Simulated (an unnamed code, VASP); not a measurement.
**AlCo in two plane-wave programs**

Aim: how closely do two programs agree when they are given the same cell, functional and k mesh? The cell is taken from a series of runs on this material, whose earlier steps may have relaxed, scaled, displaced or heated it; both programs get it as it stands.

Program: the unnamed code. Level of theory: plane waves, with VASP 6.6.1 beside it; LDA. Results are calculated unless marked as measured.

## Step 1: Starting point

The structure is orthorhombic, space group Cmmm (No. 65). The conventional cell has a = 3.792 Å, b = 3.950 Å, c = 2.860 Å, α = 90.00°, β = 90.00°, γ = 90.00°. Al has 8 Co at 2.37 to 2.44 Å nearest. Nearest to Co lie 8 Al at 2.37 to 2.44 Å. Farther neighbours are not listed.

## Step 2: unnamed code: zone-centre phonons, LDA

The unnamed code runs on its PAW soft_1 files.

Second derivatives magnify differences that forces hide, and they need a tight electronic threshold.

Input file input.yaml:

```yaml
crystal:
  lattice:
    - [2.7375087918, -0.0559079489, 0.0]
    - [-0.0559079489, 2.7375087918, 0.0]
    - [0.0, 0.0, 2.8596917852]
  atoms:
    - { symbol: Al, position: [0.0, 0.0, 0.0] }
    - { symbol: Co, position: [0.5, 0.5, 0.5] }
kpoints:
  mp_grid: { grid: [16, 16, 16] }
hamiltonian:
  xc: lda
  pseudopotentials: { kind: paw, paw: { folder: soft_1 }, xc_functional: pbe }
scf:
  occupations: { method: methfessel_paxton, width: 0.2 }
output:
  eigenvalues: true
phonons:
  method: dfpt
```

Launch:

```bash
$ dft run input.yaml --threads 4 --pin off --max-ram 10240MiB --backend cpu --events-out ev --progress --plain --runs-dir out
```

Numbers of over 12 decimals in the logs are rounded to 6 here.

The program printed:

```text
zone centre: on kpoints.mp_grid the ground state, and the responses unless they are solved on pairs of k-points, stand on 1170 of the mesh's 4096 k-points, reduced under 4 symmetry operations, with k and −k counted as one. Each operation leaves every solved displacement unchanged or reverses it
Engine: dft, aarch64-unknown-linux-gnu
Pseudopotentials: kind: paw
Pseudopotential: Al, paw, valence charge 3, recommended cutoff 420 eV (normal), soft_1/Al.paw
Pseudopotential: Co, paw, valence charge 17, recommended cutoff 420 eV (normal), soft_1/Co.paw
Functional definition: SPW92
  exchange = slater_x
  correlation = pw_c
Crystal: 2 atoms, lattice volume = 21.421 Å³
Basis set: ecut = 420 eV, 429 PW (Γ), exchange–correlation on 40×40×40 points (8 copies of the dense FFT grid, shifted against one another)
Bands: 14, of which v1, the nominal top of the filled ones, is band 10 counted from 1 (9 counted from 0)
Symmetry: 8 space group operations
k-points: 1170 of 4096 (irreducible under 4 space group operations)
Non-local potential: Al, projectors of the file, l = 0: 2, l = 1: 2, l = 2: 1
Non-local potential: Co, projectors of the file, l = 0: 3, l = 1: 2, l = 2: 3, l = 3: 1
PAW form: soft (Blöchl's): semilocal exchange-correlation on the pseudo side does not see the compensation charge
PAW frozen core: Al, regenerated for the run's functional, and the local potential with it (the file was generated under x = pbe(κ = 0.804, μ = 0.219515), c = pbe(β = 0.066725))
PAW frozen core: Co, regenerated for the run's functional, and the local potential with it (the file was generated under x = pbe(κ = 0.804, μ = 0.219515), c = pbe(β = 0.066725))
PAW one-centre angular grid: Al, 110 points (default); XC on 64 Gauss nodes
PAW one-centre angular grid: Co, 590 points (default); XC on 64 Gauss nodes
Initial density: superposition of atomic densities (chi_scale 0.1, normalization cell, long waves kept (reshape's long-wave potential 0.00 eV rms))
Initial wavefunctions: pseudopotential atomic-orbital guess
Functional: x = slater, c = lda
SCF iter   1: F=—  HF=-5577.209954 eV  |F-HF|=—  |Δ(HF+E_count)|=         —  Δρ=6.81e-2  dr2=8.81e-1  ethr=3.10e-3  ⟨swp⟩=4.1  Hψ=74681  notcnv=0
preconditioner: auto → none  [metal: Δε(μ)=0.005 eV  Ē_g=9.046 eV  σ=0.200 eV  W_gap=0.02  n_scr=6 (ndim 8)  ℏωp=27.8 eV  f_vac=0.000  D(μ)=0.84/eV (n_scr^D=6)  sad-step TF]
SCF iter   2: F=—  HF=-5577.170714 eV  |F-HF|=—  |Δ(HF+E_count)|=   3.92e-2  S|Δr|=    0.00e0  Δρ=7.72e-2  dr2=1.13e0  ethr=3.10e-3  ⟨swp⟩=1.0  Hψ=25767  notcnv=0
SCF iter   3: F=—  HF=-5576.972804 eV  |F-HF|=—  |Δ(HF+E_count)|=   1.98e-1  S|Δr|=    0.00e0  Δρ=1.58e-2  dr2=4.33e-2  ethr=3.10e-3  ⟨swp⟩=2.2  Hψ=22172  notcnv=0
SCF iter   4: F=—  HF=-5576.965248 eV  |F-HF|=—  |Δ(HF+E_count)|=   7.56e-3  S|Δr|=    0.00e0  Δρ=1.48e-3  dr2=3.38e-4  ethr=2.17e-4  ⟨swp⟩=1.1  Hψ=25154  notcnv=0  defer=18
SCF iter   5: F=—  HF=-5576.965241 eV  |F-HF|=—  |Δ(HF+E_count)|=   7.45e-6  S|Δr|=    0.00e0  Δρ=1.67e-4  dr2=4.38e-6  ethr=1.69e-6  ⟨swp⟩=2.2  Hψ=22363  notcnv=0  defer=18
SCF iter   6: F=—  HF=-5576.965236 eV  |F-HF|=—  |Δ(HF+E_count)|=   5.26e-6  S|Δr|=    0.00e0  Δρ=1.66e-5  dr2=2.64e-8  ethr=2.19e-8  ⟨swp⟩=2.3  Hψ=23069  notcnv=0  defer=18
SCF iter   7: F=—  HF=-5576.965235 eV  |F-HF|=—  |Δ(HF+E_count)|=   7.59e-7  S|Δr|=    0.00e0  Δρ=4.04e-6  dr2=1.65e-9  ethr=1.32e-10  ⟨swp⟩=2.3  Hψ=27212  notcnv=0  defer=18
SCF iter   8: F=—  HF=-5576.965235 eV  |F-HF|=—  |Δ(HF+E_count)|=  9.26e-10  S|Δr|=    0.00e0  Δρ=3.52e-7  dr2=7.73e-12  ethr=1.00e-12  ⟨swp⟩=4.5  Hψ=82058  notcnv=0
SCF iter   9: F=-5576.965235 eV  HF=-5576.965235 eV  |F-HF|=3.64e-12  |Δ(HF+E_count)|=  1.09e-11  S|Δr|=    0.00e0  Δρ=1.65e-7  dr2=4.45e-12  ethr=1.00e-12  ⟨swp⟩=4.7  Hψ=60887  notcnv=0
SCF 1 converged in 9 iterations: F = -5576.965235 eV  dr2 = 4.45e-12
  greatest PAW one-centre occupation: 1.002 electrons in one spin orbital (limit 2), on the Co atom at site 1 (counted from 0), in its partial waves of l = 1
DFPT response loops at Γ: preconditioner auto → Kerker (q_TF=auto, 2.697 Å⁻¹) (partly filled bands, converged f_vac=0.000); β = 1.00, the filter's whole step (`scf.mixing.beta` (0.50) is not read by the response loops under this deck's `scf.mixing.preconditioner`; to damp them name `kerker` or `kerker_dos`, under which they read `scf.mixing.beta`, and type it under 1.00, their step now; both keys bind the ground state too); Broyden in place of MSR1
SCF converged after 9 iterations
Stability not checked: this state was not tested for a lower state beside it, because cold or Methfessel-Paxton smearing, or corrected tetrahedra, fill the levels in a way that the test cannot read (fill_not_monotonic; see scf.lower_state_search)
Free energy (F): -5576.965235 eV
Harris-Foulkes:  -5576.965235 eV  (|F-HF|=3.64e-12)
Internal energy: -5576.963998 eV  (E = F + TS)
E sigma→0 (E₀):  -5576.964926 eV
Entropy (-TS):   -0.001237 eV (-0.618 meV/atom)
Fermi energy:    15.450006 eV
--- Per-component energies (eV) ---
  E_band       = -262.897325
  E_kinetic    = 325.593906
  E_local      = -3403.956106  (includes V_loc(G=0)·N_el)
  E_nonlocal   = 454.118741
  E_hartree    = 1541.806674
  E_xc         = -132.816711
  E_vxc        = -152.737872  (∫ρ·V_xc dr)
  E_paw        = -1959.175588  (= ΣΔE_a)
  E_vpaw       = -569.529470  (= ΣTr[D̂ρ^β])
  E_aug_tail   = -0.000031  (compensation charges beyond the density's cutoff)
  E_ewald      = -2403.008851
  E_core_change = 0.473968  (= ΣΔE_core)
  E_smearing   = -0.001237  (= −TS)
  E_closure    = -0.000000  (closes the sum)
  Σ components = -5576.965235   (vs F -5576.965235, Δ=0.00e0)
--- Band table (eV; the first three rows and the last of 1170) ---
  k-point 0: bands = [... 6 lower, 12.1942, 14.4966, 14.6312, 14.7308, 20.7499, 22.3149, 22.5263, 24.4071]
  k-point 1: bands = [... 6 lower, 12.2140, 14.4586, 14.5958, 14.7346, 20.1340, 22.4178, 22.6247, 24.7380]
  k-point 2: bands = [... 6 lower, 12.2710, 14.3536, 14.4975, 14.7455, 18.9358, 22.7184, 22.9123, 24.6730]
  k-point 1169: bands = [... 6 lower, 11.3131, 15.1852, 15.3551, 17.6461, 17.7252, 18.3210, 20.3470, 20.9404]
--- Phonons (Γ-DFPT): 4 representative perturbations + reference, on 1170 of 4096 k-points (Σ response iterations 12) ---
  k mesh reduced under 4 symmetry operations, with k and −k counted as one. Each operation leaves every solved displacement unchanged or reverses it
  ASR residual: 4.166e-5 → 0.000e0 eV/Å²; symmetrization residual: 7.385e-7 eV/Å²
  ASR residual per site (eV/Å²): 2.40e-5 4.17e-5
  Γ frequencies (cm⁻¹): 0.00 0.00 0.00 323.66 360.40 382.81
  non-analytic LO–TO correction: not included (Born effective charges unavailable; polar crystals: no LO–TO splitting at Γ)
```

Elapsed: 28 s, on 4 threads of Arm Neoverse V2, shared host; peak memory 1.3 GiB.

(Part 1 of 2 ends here.)

[Lines on the potential files, build, host, timing and source positions are cut from VASP's logs without a mark.]

[Logs are printed without paths, hosts, clocks, repeated set-up lines and the standing remarks that a program may print on its own settings, such as how far it seeks lower states.]

[Hosts, paths, dates, database ids (printed as entryN), source tags and the programs' standing remarks are cut or masked in the printed files.]

[VASP runs that did not converge can be left out without a line of their own.]
